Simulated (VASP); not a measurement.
# VASP inputs for RbCaBr₃ (strained database structure)

INCAR

```
LASPH = .TRUE.
LREAL = .FALSE.
IBRION = -1
ALGO = Normal
SIGMA = 0.01
PREC = Accurate
LCHARG = .FALSE.
LWAVE = .FALSE.
NELM = 120
NBANDS = 28
NSW = 0
METAGGA = R2SCAN
ISMEAR = 0
ISIF = 2
ENCUT = 520
EDIFF = 1E-7
```

KPOINTS

```
KPOINTS created by Atomic Simulation Environment
0
Gamma
4 4 4
0 0 0
```

KPOINTS_OPT

```
special points
4
Reciprocal
0.0000000000 0.0000000000 0.0000000000 1
0.0000000000 0.5000000000 0.0000000000 1
0.5000000000 0.5000000000 0.0000000000 1
0.5000000000 0.5000000000 0.5000000000 1
```

POSCAR

```
Rb Ca Br
 1.0000000000000000
     5.9013364295999997    0.0000000000000000    0.0000000000000000
     0.0000000000000000    5.9013364295999997    0.0000000000000000
     0.0000000000000000    0.0000000000000000    5.9013364295999997
 Rb  Ca  Br
   1   1   3
Cartesian
  2.9506682147999999  2.9506682147999999  2.9506682147999999
  0.0000000000000000  0.0000000000000000  0.0000000000000000
  2.9506682147999999  0.0000000000000000  0.0000000000000000
  0.0000000000000000  2.9506682147999999  0.0000000000000000
  0.0000000000000000  0.0000000000000000  2.9506682147999999
```

VASP ran with the recommended PBE PAW datasets (40 valence electrons in the cell).

Problem. Predict the results.

Solution. gap between bands v and c 4.59 eV; least direct gap 4.88 eV; pressure -1.9 GPa.

Band v is the last that the valence electrons fill when counted band by band, and c is the next. Levels in eV from the top of v:

```
point    v−1      v     c   c+1
    Γ  -0.29  -0.29  4.59  5.35
    X  -0.38  -0.38  5.46  6.00
    M  -0.73  -0.01  6.24  6.24
    R   0.00   0.00  6.22  6.79
```

Time and hardware: the r2SCAN single point behind this (5 atoms in its input) took 2.9 min (wall time) on one MPI rank of Intel Xeon Platinum 8488C. Command: `mpirun -np 1 vasp_std`. The host was shared with other jobs, which can slow a run.
